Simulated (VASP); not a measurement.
# RbCuBr2: structure and properties in VASP, part 2 of 4

Wanted: the relaxed cell of RbCuBr2 and its properties. The cell is invented: it takes the structure of a Materials Project entry for RbBr (space group 221 there), with some of its atoms replaced by other elements, volume scaled by an estimate. It may not be a known or stable phase. Left out of this account: 1 further run (phonons: its modes failed a check).

VASP 6.6.1; SCAN with D4; plane waves and PAW (Rb_sv, Br, Cu); invented cell.

So far, gap on the k-mesh (eV): step 3 (rough relaxation of the start cell) 1.42. The relaxed cell has a = 3.641, c = 7.757 Å (conventional setting).

**4. Full relaxation (SCAN + D4)**

Properties are meant for the cell that this level of theory prefers, so cell and atoms are relaxed first (ISIF = 3) until forces and stress are small; EDIFFG sets the threshold.

File INCAR:

```
SYSTEM = RbCuBr2
PREC = Accurate
ENCUT = 400
EDIFF = 1E-06
NELM = 100
ISMEAR = -1
SIGMA = 0.05
LREAL = .FALSE.
ALGO = Normal
METAGGA = SCAN
IVDW = 13
LASPH = .TRUE.
NBANDS = 23
LORBIT = 11
LWAVE = .FALSE.
LCHARG = .FALSE.
KPAR = 2
IBRION = 2
NSW = 60
ISIF = 3
EDIFFG = -0.01
```

File POSCAR:

```
RbCuBr2
1.0
    3.6411702630      0.0000000000      0.0000000000
    0.0000000000      3.6411702630      0.0000000000
    0.0000000000      0.0000000000      7.7566135363
Rb Br Cu
1 2 1
Direct
    0.0000000000      0.0000000000      0.5000000000
    0.5000000000      0.5000000000      0.7868557045
    0.5000000000      0.5000000000      0.2131442955
    0.0000000000      0.0000000000      0.0000000000
```

File KPOINTS:

```
Automatic mesh
0
Gamma
6 6 3
0 0 0
```

The projector-augmented-wave data sets are Rb_sv, Br and Cu (PBE family, release 64).

Started as:

```bash
$ mpirun -np 2 vasp_std
```

Output:

```text
[... set-up lines as in an earlier step ...]
 entering main loop
       N       E                     dE             d eps       ncg     rms          rms(c)
DAV:   1     0.184769674366E+03    0.18477E+03   -0.12941E+04   920   0.122E+03
DAV:   2    -0.566403889413E+02   -0.24141E+03   -0.22767E+03  1020   0.295E+02
DAV:   3    -0.850261953766E+02   -0.28386E+02   -0.27654E+02  1517   0.106E+02
DAV:   4    -0.859582039243E+02   -0.93201E+00   -0.92343E+00  1190   0.165E+01
DAV:   5    -0.860139441690E+02   -0.55740E-01   -0.55714E-01  1441   0.414E+00    0.615E+00
DAV:   6    -0.779134056787E+02    0.81005E+01   -0.11162E+01  1204   0.436E+01    0.515E+00
DAV:   7    -0.774854051029E+02    0.42800E+00   -0.20068E+00  1264   0.306E+01    0.249E+00
DAV:   8    -0.774933178899E+02   -0.79128E-02   -0.58194E-01  1339   0.956E+00    0.107E+00
DAV:   9    -0.774919619788E+02    0.13559E-02   -0.74028E-02  1356   0.458E+00    0.256E-01
DAV:  10    -0.774912643935E+02    0.69759E-03   -0.83859E-03  1196   0.651E-01    0.129E-01
DAV:  11    -0.774912143108E+02    0.50083E-04   -0.11901E-03  1374   0.444E-01    0.442E-02
DAV:  12    -0.774912537004E+02   -0.39390E-04   -0.11694E-04  1372   0.115E-01    0.176E-02
DAV:  13    -0.774912681861E+02   -0.14486E-04   -0.15939E-05  1264   0.368E-02    0.553E-03
DAV:  14    -0.774912674844E+02    0.70170E-06   -0.26393E-06  1006   0.230E-02
   1 F= -.77771743E+02 E0= -.77771743E+02  d E =-.777717E+02
 curvature:   0.00 expect dE= 0.000E+00 dE for cont linesearch  0.000E+00
 trial: gam= 0.00000 g(F)=  0.192E-06 g(S)=  0.234E-02 ort = 0.000E+00 (trialstep = 0.100E+01)
 search vector abs. value=  0.234E-02
 bond charge predicted
       N       E                     dE             d eps       ncg     rms          rms(c)
DAV:   1    -0.775129787595E+02   -0.21711E-01   -0.51927E-01   942   0.954E+00    0.108E+00
DAV:   2    -0.774942762037E+02    0.18703E-01   -0.16025E-01  1087   0.689E+00    0.304E-01
DAV:   3    -0.774906830968E+02    0.35931E-02   -0.21654E-02  1162   0.307E+00    0.206E-01
DAV:   4    -0.774899308806E+02    0.75222E-03   -0.32858E-03  1292   0.422E-01    0.695E-02
DAV:   5    -0.774899712864E+02   -0.40406E-04   -0.28060E-04  1381   0.286E-01    0.270E-02
DAV:   6    -0.774899943988E+02   -0.23112E-04   -0.60287E-05  1572   0.771E-02    0.102E-02
DAV:   7    -0.774899916564E+02    0.27423E-05   -0.44133E-06  1286   0.159E-02    0.379E-03
DAV:   8    -0.774899954700E+02   -0.38136E-05   -0.91349E-07   720   0.154E-02    0.764E-04
DAV:   9    -0.774899956067E+02   -0.13671E-06   -0.20917E-07   649   0.807E-03
   2 F= -.77772760E+02 E0= -.77772760E+02  d E =-.101626E-02
 trial-energy change:   -0.001016  1 .order   -0.001029   -0.002336    0.000278
 step:   0.8909(harm=  0.8938)  dis= 0.00006  next Energy=   -77.772775 (dE=-0.103E-02)
 bond charge predicted
       N       E                     dE             d eps       ncg     rms          rms(c)
DAV:   1    -0.774905251220E+02   -0.52965E-03   -0.62101E-03   998   0.105E+00    0.116E-01
DAV:   2    -0.774903533814E+02    0.17174E-03   -0.18095E-03  1157   0.766E-01    0.320E-02
DAV:   3    -0.774902911698E+02    0.62212E-04   -0.23775E-04  1161   0.309E-01    0.225E-02
DAV:   4    -0.774902790586E+02    0.12111E-04   -0.39176E-05  1410   0.518E-02    0.724E-03
DAV:   5    -0.774902697598E+02    0.92988E-05   -0.19913E-06   947   0.216E-02    0.308E-03
DAV:   6    -0.774902658307E+02    0.39292E-05   -0.79484E-07   614   0.781E-03    0.114E-03
DAV:   7    -0.774902664544E+02   -0.62376E-06   -0.22038E-07   621   0.569E-03
   3 F= -.77772781E+02 E0= -.77772781E+02  d E =-.103738E-02
 curvature:  -0.45 expect dE=-0.870E-05 dE for cont linesearch -0.210E-05
 trial: gam=-0.03657 g(F)=  0.485E-05 g(S)=  0.146E-04 ort = 0.105E-03 (trialstep = 0.978E+00)
 search vector abs. value=  0.149E-04
 reached required accuracy - stopping structural energy minimisation
```

Elapsed: 3.9 min, on 2 MPI ranks of AMD EPYC 7R43, shared host; peak memory 0.32 GiB.

OUTCAR, selected parts (step 4):

```text
  LATTYP: Found a simple tetragonal cell.
 ALAT       =     3.6411702630
 C/A-ratio  =     2.1302529066

The static configuration has the point symmetry D_4h.

 Found     20 irreducible k-points:

   k-points           NKPTS =     20   k-points in BZ     NKDIM =     20   number of bands    NBANDS=     23

   dimension x,y,z NGX =    24 NGY =   24 NGZ =   54
   dimension x,y,z NGXF=    48 NGYF=   48 NGZF=  108

   ENCUT  =  400.0 eV  29.40 Ry    5.42 a.u.   5.94  5.94 12.65*2*pi/ulx,y,z

   NELECT =      34.0000    total number of electrons

 E-fermi :   2.8570

 k-point     1 :       0.0000    0.0000    0.0000
  band No.  band energies     occupation
    ...
     13       1.2703      2.00000
     14       1.4728      2.00000
     15       1.6375      2.00000
     16       1.9991      2.00000
     17       1.9991      2.00000
     18       3.5081      0.00000
     19       6.3829      0.00000
     20       6.9214      0.00000
     21       7.4215      0.00000
     22      10.1313      0.00000
    ...

 k-point     2 :       0.1667    0.0000    0.0000
  band No.  band energies     occupation
    ...
     13       1.3598      2.00000
     14       1.5382      2.00000
     15       1.7372      2.00000
     16       1.8654      2.00000
     17       1.9324      2.00000
     18       4.3366      0.00000
     19       6.5331      0.00000
     20       7.6391      0.00000
     21       7.9977      0.00000
     22       8.9278      0.00000
    ...

  DFT-D4 for vdW energy calculation

  Edisp (eV):   -0.28251

  Total       0.00832     0.00832    -0.03279     0.00000     0.00000     0.00000
  in kB       0.13061     0.13061    -0.51475     0.00000     0.00000     0.00000
  external pressure =       -0.08 kB  Pullay stress =        0.00 kB

  energy-cutoff  :      400.00
  volume of cell :      102.05
      direct lattice vectors                 reciprocal lattice vectors
     3.634130301  0.000000000 -0.000000000     0.275169000  0.000000000  0.000000000
     0.000000000  3.634130301 -0.000000000     0.000000000  0.275169000  0.000000000
     0.000000000 -0.000000000  7.726687961     0.000000000  0.000000000  0.129421559

 POSITION                                       TOTAL-FORCE (eV/Angst)
 -----------------------------------------------------------------------------------
      0.00000     -0.00000      3.86334         0.000000      0.000000     -0.000000
      1.81707      1.81707      6.07985         0.000000      0.000000     -0.007087
      1.81707      1.81707      1.64684        -0.000000     -0.000000      0.007087
      0.00000      0.00000     -0.00000         0.000000      0.000000     -0.000000
 -----------------------------------------------------------------------------------
    total drift:                                0.000000     -0.000000     -0.000000

  FREE ENERGIE OF THE ION-ELECTRON SYSTEM (eV)
  ---------------------------------------------------
  free  energy   TOTEN  =       -77.7727807642 eV

  energy  without entropy=      -77.7727806959  energy(sigma->0) =      -77.77278073

 total charge
# of ion       s       p       d       tot
------------------------------------------
    1        1.947   5.418   0.035   7.401
    2        1.619   3.295   0.012   4.925
    3        1.619   3.295   0.012   4.925
    4        0.144   0.084   9.472   9.700
--------------------------------------------------
tot          5.329  12.092   9.530  26.951

[... 2 parts as in an earlier step ...]

[... 7 further parts left out ...]
```

Relaxation path:

```
step  energy less that of the first step (eV)  largest force (eV/Å)  pressure (GPa)  volume (Å³)
   1                                   0.0000                0.0014           -0.37       102.84
   2                                  -0.0010                0.0084            0.06       101.95
   3                                  -0.0010                0.0071           -0.01       102.05
```

```
conventional cell, symmetrised  before  after  change
                         a (Å)   3.641  3.634  -0.2 %
                         b (Å)   3.641  3.634  -0.2 %
                         c (Å)   7.757  7.727  -0.4 %
              volume (Å³/atom)   25.71  25.51  -0.8 %
```

The relaxed structure:

```cif
data_structure
_symmetry_space_group_name_H-M 'P 1'
_symmetry_Int_Tables_number 1
_cell_length_a 3.6341
_cell_length_b 3.6341
_cell_length_c 7.7267
_cell_angle_alpha 90.000
_cell_angle_beta 90.000
_cell_angle_gamma 90.000
_cell_volume 102.05
loop_
_atom_site_label
_atom_site_type_symbol
_atom_site_fract_x
_atom_site_fract_y
_atom_site_fract_z
_atom_site_occupancy
Rb1 Rb 0.00000 0.00000 0.50000 1
Br2 Br 0.50000 0.50000 0.78686 1
Br3 Br 0.50000 0.50000 0.21314 1
Cu4 Cu 0.00000 0.00000 0.00000 1
```

This step gave:

```
irreducible k-points            : 20
free energy (TOTEN)             : -77.7728 eV
Fermi energy                    : 2.857 eV
pressure                        : -0.008451 GPa
valence top at k                : 0.5, 0, 0.3333
SCF cycles over all ionic steps : 30
gap on the k-mesh               : 1.445 eV
least direct gap on the k-mesh  : 1.509 eV
```

It ends with a largest force of 0.007 eV/Å and a pressure of -0.01 GPa.

(Part 2 of 4 ends here.)

[Lines on the potential files, build, host, timing and source positions are cut from VASP's logs without a mark.]

[Logs are printed without paths, hosts, clocks, repeated set-up lines and the standing remarks that a program may print on its own settings, such as how far it seeks lower states.]

[Hosts, paths, dates, database ids (printed as entryN), source tags and the programs' standing remarks are cut or masked in the printed files.]

[A measured line is paired with the nearest computed mode of its activity, which favours agreement.]

[In band tables of VASP the shares of atoms and orbitals are scaled to a sum of 1 inside the atoms' spheres.]
